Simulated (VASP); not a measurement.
# NaWO3 (Pm-3m) in VASP: further runs

NaWO3 is run at these levels: PBEsol; tasks: single point.

Program: VASP 6.6.1. These are calculated values, not measurements. Logs are shortened: lines on timing, memory, paths and dates and some standing lists are left out, and cuts for length are marked.

### 1 The cell of the first run

The structure is cubic, space group Pm-3m (No. 221). The conventional cell has a = 3.860 Å, b = 3.860 Å, c = 3.860 Å, α = 90.00°, β = 90.00°, γ = 90.00°. Within 3.6 Å of Na (site symmetry m-3m) lie 12 O at 2.73 Å and 8 W at 3.34 Å. W (site symmetry m-3m) has 6 O at 1.93 Å within 2.6 Å. O (site symmetry 4/mmm) has 2 W at 1.93 Å within 2.6 Å.

### 2 Single point, PBEsol

Input file INCAR:

```
SYSTEM = NaWO3
PREC     = Accurate       ! precision mode
ENCUT    = 1340           ! plane-wave cutoff, eV
EDIFF    = 1E-6           ! SCF threshold, eV
ISMEAR   = 0              ! smearing method
SIGMA    = 0.1            ! smearing width, eV
LREAL    = .FALSE.        ! projectors in reciprocal space
LASPH    = .TRUE.         ! aspherical terms in the spheres
NELM     = 120            ! most SCF steps
ALGO     = Normal         ! electronic algorithm
ISIF     = 2              ! what is computed and relaxed
LWAVE    = .FALSE.        ! write WAVECAR
LCHARG   = .TRUE.         ! write CHGCAR
GGA      = PS             ! functional
LELF     = .TRUE.         ! ELF
LVHAR    = .TRUE.       
NBANDS   = 28             ! bands
GGA_COMPAT= .FALSE.
```

Input file KPOINTS:

```
regular mesh
0
G
  6 6 6
  0 0 0
```

Input file POSCAR:

```
NaWO3
1.0
    3.8600000000      0.0000000000      0.0000000000
    0.0000000000      3.8600000000      0.0000000000
    0.0000000000      0.0000000000      3.8600000000
Na W O
1 1 3
Direct
    0.0000000000      0.0000000000      0.0000000000
    0.5000000000      0.5000000000      0.5000000000
    0.5000000000      0.5000000000      0.0000000000
    0.0000000000      0.5000000000      0.5000000000
    0.5000000000      0.0000000000      0.5000000000
```

Potentials or basis: VASP PAW PBE potentials, release 64 (Na_sv, W_sv, O_h).

Started as:

```
> cat potpaw_PBE.64/Na_sv/POTCAR potpaw_PBE.64/W_sv/POTCAR potpaw_PBE.64/O_h/POTCAR > POTCAR
> mpirun -np 1 vasp_std > vasp.out
```

OUTCAR:

```text
SYSTEM = NaWO3
   PREC = Accurate
   ENCUT = 1340
   EDIFF = 1E-6
   ISMEAR = 0
   LREAL = .FALSE.
   LASPH = .TRUE.
   NELM = 120
   ISIF = 2
   GGA = PS

 ion  position               nearest neighbor table
   1  0.000  0.000  0.000-
   2  0.500  0.500  0.500-   3 1.93   4 1.93   5 1.93   3 1.93   5 1.93   4 1.93
   3  0.500  0.500  0.000-   2 1.93   2 1.93
   4  0.000  0.500  0.500-   2 1.93   2 1.93
   5  0.500  0.000  0.500-   2 1.93   2 1.93

  LATTYP: Found a simple cubic cell.
 ALAT       =     3.8600000000

  Lattice vectors:

 A1 = (   3.8600000000,   0.0000000000,   0.0000000000)
 A2 = (   0.0000000000,   3.8600000000,   0.0000000000)
 A3 = (   0.0000000000,   0.0000000000,   3.8600000000)

Analysis of symmetry for initial positions (statically):
=====================================================================
 Subroutine PRICEL returns:
 Original cell was already a primitive cell.

 Routine SETGRP: Setting up the symmetry group for a
 simple cubic supercell.

 Subroutine GETGRP returns: Found 48 space group operations
 (whereof 48 operations were pure point group operations)
 out of a pool of 48 trial point group operations.

The static configuration has the point symmetry O_h .

Analysis of symmetry for dynamics (positions and initial velocities):
=====================================================================
 Subroutine PRICEL returns:
 Original cell was already a primitive cell.

 Routine SETGRP: Setting up the symmetry group for a
 simple cubic supercell.

 Subroutine GETGRP returns: Found 48 space group operations
 (whereof 48 operations were pure point group operations)
 out of a pool of 48 trial point group operations.

The dynamic configuration has the point symmetry O_h .

 Subroutine INISYM returns: Found 48 space group operations
 (whereof 48 operations are pure point group operations),
 and found     1 'primitive' translations

----------------------------------------------------------------------------------------

                                     Primitive cell

  volume of cell :      57.5125

  direct lattice vectors                    reciprocal lattice vectors
     3.860000000  0.000000000  0.000000000     0.259067358  0.000000000  0.000000000
     0.000000000  3.860000000  0.000000000     0.000000000  0.259067358  0.000000000
     0.000000000  0.000000000  3.860000000     0.000000000  0.000000000  0.259067358

  length of vectors
     3.860000000  3.860000000  3.860000000     0.259067358  0.259067358  0.259067358

  position of ions in fractional coordinates (direct lattice)
     0.000000000  0.000000000  0.000000000
     0.500000000  0.500000000  0.500000000
     0.500000000  0.500000000  0.000000000
     0.000000000  0.500000000  0.500000000
     0.500000000  0.000000000  0.500000000

  ion indices of the primitive-cell ions
   primitive index   ion index
                 1           1
                 2           2
                 3           3
                 4           4
                 5           5

----------------------------------------------------------------------------------------

 KPOINTS: regular mesh

Automatic generation of k-mesh.
 Grid dimensions read from file:
 generate k-points for:    6    6    6

 Generating k-lattice:

  Cartesian coordinates                     Fractional coordinates (reciprocal lattice)
     0.043177893  0.000000000  0.000000000     0.166666667  0.000000000  0.000000000
     0.000000000  0.043177893  0.000000000     0.000000000  0.166666667  0.000000000
     0.000000000  0.000000000  0.043177893     0.000000000  0.000000000  0.166666667

  Length of vectors
     0.043177893  0.043177893  0.043177893

  Shift w.r.t. Gamma in fractional coordinates (k-lattice)
     0.000000000  0.000000000  0.000000000

 Subroutine IBZKPT returns following result:
 ===========================================

 Found     20 irreducible k-points:

 Following reciprocal coordinates:
            Coordinates               Weight
  0.000000  0.000000  0.000000      1.000000
  0.166667  0.000000  0.000000      6.000000
  0.333333  0.000000  0.000000      6.000000
  0.500000  0.000000  0.000000      3.000000
  0.166667  0.166667  0.000000     12.000000
  0.333333  0.166667  0.000000     24.000000
[... 12 lines left out ...]
  0.500000  0.500000  0.333333      6.000000
  0.500000  0.500000  0.500000      1.000000
   k-points           NKPTS =     20   k-points in BZ     NKDIM =     20   number of bands    NBANDS=     28
   number of dos      NEDOS =    301   number of ions     NIONS =      5
   total plane-waves  NPLWV = 110592
   dimension x,y,z NGX =    48 NGY =   48 NGZ =   48
   dimension x,y,z NGXF=    96 NGYF=   96 NGZF=   96
   ions per type =               1   1   3
   NGX,Y,Z   is equivalent  to a cutoff of  20.67, 20.67, 20.67 a.u.
   NGXF,Y,Z  is equivalent  to a cutoff of  41.35, 41.35, 41.35 a.u.
 SYSTEM =  NaWO3
   PREC   = accura    normal or accurate (medium, high low for compatibility)
   ISTART =      0    job   : 0-new  1-cont  2-samecut
   ICHARG =      2    charge: 1-file 2-atom 10-const
   ISPIN  =      1    spin polarized calculation?
   LNONCOLLINEAR =      F non collinear calculations
   LSORBIT =      F    spin-orbit coupling
   LASPH  =      T    aspherical Exc in radial PAW
   ENCUT  = 1340.0 eV  98.49 Ry    9.92 a.u.  11.52 11.52 11.52*2*pi/ulx,y,z
   NELM   =    120;   NELMIN=  2; NELMDL= -5     # of ELM steps
   EDIFF  = 0.1E-05   stopping-criterion for ELM
   LREAL  =      F    real-space projection
[... 7 lines left out ...]
   TEBEG  =    0.0;   TEEND  =   0.0 temperature during run
   PSTRESS=    0.0 pullay stress
   NELECT =      41.0000    total number of electrons
   NUPDOWN=      -1.0000    fix difference up-down
   EMIN   =  10.00;   EMAX   =-10.00  energy-range for DOS
   EFERMI =   0.00;   METHOD = LEGACY
   ISMEAR =     0;   SIGMA  =   0.10  broadening in eV -4-tet -1-fermi 0-gaus
   EFERMI_NEDOS =   21; number of points for ismear=-14 and -15
   IALGO  =     38    algorithm
   IMIX   =      4    mixing-type and parameters
     AMIX     =   0.40;   BMIX     =  1.00
     AMIX_MAG =   1.60;   BMIX_MAG =  1.00
  volume/ion in A,a.u.               =      11.50        77.62
  Fermi-wavevector in a.u.,A,eV,Ry     =   1.462454  2.763637 29.099746  2.138771
  Thomas-Fermi vector in A             =   2.578665
   LORBIT       =      0    0 simple, 1 ext, 2 COOP (PROOUT), +10 PAW based schemes
   GGA     = PS    functional components
   LHFCALC =     F    Hartree Fock is set to
   AEXX    =    0.0000 exact exchange contribution
   IVDW    =     0    specifies the selected vdW correction
   LEPSILON=     F    determine dielectric tensor
   LRPA    =     F    only Hartree local field effects (RPA)
 non-spin polarized calculation
 Gauss-broadening in eV      SIGMA  =   0.10
  energy-cutoff  :     1340.00
  volume of cell :       57.51
 maximum number of plane-waves:      6432
 NGX is ok and might be reduce to    48
   NGX = 23   NGY = 23   NGZ = 23

 number of electron      40.9999998 magnetization

 Free energy of the ion-electron system (eV)
  ---------------------------------------------------
  ext. energy  EPLUGINS =         0.00000000
  ---------------------------------------------------
  free energy    TOTEN  =       -41.63913093 eV

  energy without entropy =      -41.62962538  energy(sigma->0) =      -41.63437815

 E-fermi :   6.6408     XC(G=0): -11.0625

 val. band max:        6.5057919714   @ k =   0.1667   0.1667   0.1667
 cond. band min:       6.6695679505   @ k =   0.1667   0.1667   0.0000
 fundamental gap:      0.1637759791
 Fermi energy:         6.6407701673

 k-point     1 :       0.0000    0.0000    0.0000
  band No.  band energies     occupation
      1     -69.4371      2.00000
      2     -45.6966      2.00000
      3     -33.7319      2.00000
      4     -33.7319      2.00000
      5     -33.7319      2.00000
      6     -17.7818      2.00000
[... 20 lines left out ...]
     27      15.1521      0.00000
     28      15.1521      0.00000

 k-point     2 :       0.1667    0.0000    0.0000
  band No.  band energies     occupation
      1     -69.4370      2.00000
      2     -45.6965      2.00000
      3     -33.7511      2.00000
      4     -33.7310      2.00000
      5     -33.7310      2.00000
      6     -17.7923      2.00000
[... 20 lines left out ...]
     27      14.8160      0.00000
     28      15.5930      0.00000

 k-point     3 :       0.3333    0.0000    0.0000
  band No.  band energies     occupation
      1     -69.4367      2.00000
      2     -45.6962      2.00000
      3     -33.7891      2.00000
      4     -33.7293      2.00000
      5     -33.7293      2.00000
      6     -17.8129      2.00000
[... 20 lines left out ...]
     27      14.0190      0.00000
     28      16.5871      0.00000

 k-point     4 :       0.5000    0.0000    0.0000
  band No.  band energies     occupation
      1     -69.4367      2.00000
      2     -45.6961      2.00000
      3     -33.8079      2.00000
      4     -33.7284      2.00000
      5     -33.7284      2.00000
      6     -17.8230      2.00000
[... 454 lines left out ...]
     27      14.9548      0.00000
     28      16.0767      0.00000

 k-point    19 :       0.5000    0.5000    0.3333
  band No.  band energies     occupation
      1     -69.4358      2.00000
      2     -45.6953      2.00000
      3     -33.8014      2.00000
      4     -33.8014      2.00000
      5     -33.7818      2.00000
      6     -17.7978      2.00000
[... 20 lines left out ...]
     27      15.2074      0.00000
     28      16.4310      0.00000

 k-point    20 :       0.5000    0.5000    0.5000
  band No.  band energies     occupation
      1     -69.4356      2.00000
      2     -45.6952      2.00000
      3     -33.8005      2.00000
      4     -33.8005      2.00000
      5     -33.8005      2.00000
      6     -17.7961      2.00000
[... 20 lines left out ...]
     27      15.8173      0.00000
     28      16.5835      0.00000

------------------------ aborting loop because EDIFF is reached ----------------------------------------

  FORCE on cell =-STRESS in cart. coord.  units (eV):
  Direction    XX          YY          ZZ          XY          YZ          ZX
  --------------------------------------------------------------------------------------
  -------------------------------------------------------------------------------------
  Total        1.4601275      1.4601275      1.4601275      0.0000000      0.0000000      0.0000000
  in kB       40.6761131     40.6761131     40.6761131      0.0000000      0.0000000      0.0000000
  external PRESSURE =      40.6761131 kB  Pullay stress =       0.0000000 kB

 VOLUME and BASIS-vectors are now :
 -----------------------------------------------------------------------------
  energy-cutoff  :     1340.00
  volume of cell :       57.51
      direct lattice vectors                 reciprocal lattice vectors
     3.860000000  0.000000000  0.000000000     0.259067358  0.000000000  0.000000000
     0.000000000  3.860000000  0.000000000     0.000000000  0.259067358  0.000000000
     0.000000000  0.000000000  3.860000000     0.000000000  0.000000000  0.259067358

 POSITION                                       TOTAL-FORCE (eV/Angst)
 -----------------------------------------------------------------------------------
      0.00000      0.00000      0.00000         0.000000      0.000000      0.000000
      1.93000      1.93000      1.93000         0.000000      0.000000      0.000000
      1.93000      1.93000      0.00000         0.000000      0.000000      0.000000
      0.00000      1.93000      1.93000         0.000000      0.000000      0.000000
      1.93000      0.00000      1.93000         0.000000      0.000000      0.000000
 -----------------------------------------------------------------------------------
    total drift:                                0.000000     -0.000000     -0.000000

  FREE ENERGIE OF THE ION-ELECTRON SYSTEM (eV)
  ---------------------------------------------------
  free  energy   TOTEN  =       -41.6391309269 eV

  energy  without entropy=      -41.6296253789  energy(sigma->0) =      -41.63437815
```

Wall time 94 s (1 thread of AMD EPYC 7R13 (Zen 3), shared host); peak memory 0.37 GiB.

Results:

```
Free energy            : -41.6391 eV
Pressure               : 4.1 GPa
Band gap on the k mesh : zero (an odd number of electrons rules out a gap without spin polarisation)
```

Levels at points of the mesh, in eV from the Fermi level:
```tsv
k point	band 18	band 19	band 20	band 21	band 22	band 23
(0.00, 0.00, 0.00)	-3.75	-3.75	-3.75	-1.49	-1.49	-1.49
(0.50, 0.00, 0.00)	-4.49	-3.84	-3.84	-1.41	1.74	1.74
(0.50, 0.50, 0.00)	-4.94	-4.79	-2.90	1.77	1.77	3.11
(0.50, 0.50, 0.50)	-2.88	-2.88	-2.88	3.15	3.15	3.15
```

Caveat: the cell stands under pressure; the PAW data sets were made with another functional, which shifts forces and pressure a little; spin-orbit coupling is left out, which moves the levels of the heavy elements; an odd number of electrons without spin polarisation forces a metal; a magnetic or distorted state may lie lower.

### 3 Single point, PBEsol, collinear spin, zero start

Input file INCAR:

```
ALGO = Normal
EDIFF = 1E-6
ENCUT = 1130
GGA = PS
GGA_COMPAT = False
ISIF = 2
ISMEAR = 0
ISPIN = 2
LASPH = True
LCHARG = True
LELF = True
LMAXMIX = 4
LORBIT = 11
LREAL = False
LVHAR = True
LWAVE = False
MAGMOM = 0 0 0 0 0
NBANDS = 32
NELM = 200
PREC = Accurate
SIGMA = 0.1
```

Input file KPOINTS:

```
k-points
0
Gamma
  6 6 6
```

POSCAR is that of step 2.

Potentials or basis: VASP PAW PBE potentials, release 64 (Na_sv, W_sv, O).

Started as:

```
> cat potpaw_PBE.64/Na_sv/POTCAR potpaw_PBE.64/W_sv/POTCAR potpaw_PBE.64/O/POTCAR > POTCAR
> mpirun -np 1 vasp_std > vasp.out
```

Run time: 3.6 min. Hardware: 1 thread of AMD EPYC 7R43 (Zen 3), shared host; peak memory 0.38 GiB.

Results (log left out):

```
Free energy                                           : -41.6297 eV
Pressure                                              : 4.2 GPa
Net moment                                            : 0.00 μB per cell
Valence electrons inside the program's atomic spheres : Na 7.54; W 12.08; O 5.07
```

Levels at points of the mesh, in eV from the Fermi level:
Spin up:
| k point | band 18 | band 19 | band 20 | band 21 | band 22 | band 23 |
| --- | --- | --- | --- | --- | --- | --- |
| (0.00, 0.00, 0.00) | -3.75 | -3.75 | -3.75 | -1.50 | -1.50 | -1.50 |
| (0.50, 0.00, 0.00) | -4.49 | -3.84 | -3.84 | -1.41 | 1.74 | 1.74 |
| (0.50, 0.50, 0.00) | -4.94 | -4.80 | -2.90 | 1.77 | 1.77 | 3.11 |
| (0.50, 0.50, 0.50) | -2.87 | -2.87 | -2.87 | 3.15 | 3.15 | 3.15 |
Spin down:
```tsv
k point	band 16	band 17	band 18	band 19	band 20	band 21	band 22	band 23	band 24	band 25
(0.00, 0.00, 0.00)	-4.08	-4.08	-3.75	-3.75	-3.75	-1.50	-1.50	-1.50	2.27	3.44
(0.50, 0.00, 0.00)	-5.45	-5.45	-4.49	-3.84	-3.84	-1.41	1.74	1.74	3.45	5.10
(0.50, 0.50, 0.00)	-6.15	-4.94	-4.94	-4.80	-2.90	1.77	1.77	3.11	4.68	6.81
(0.50, 0.50, 0.50)	-8.10	-8.10	-2.87	-2.87	-2.87	3.15	3.15	3.15	4.87	9.18
```

Caveat: the cell stands under pressure; no moment was typed at the start, so none could form; the PAW data sets were made with another functional, which shifts forces and pressure a little; spin-orbit coupling is left out, which moves the levels of the heavy elements.

The gap in the log of VASP goes by the Fermi energy; the results here count the filled bands.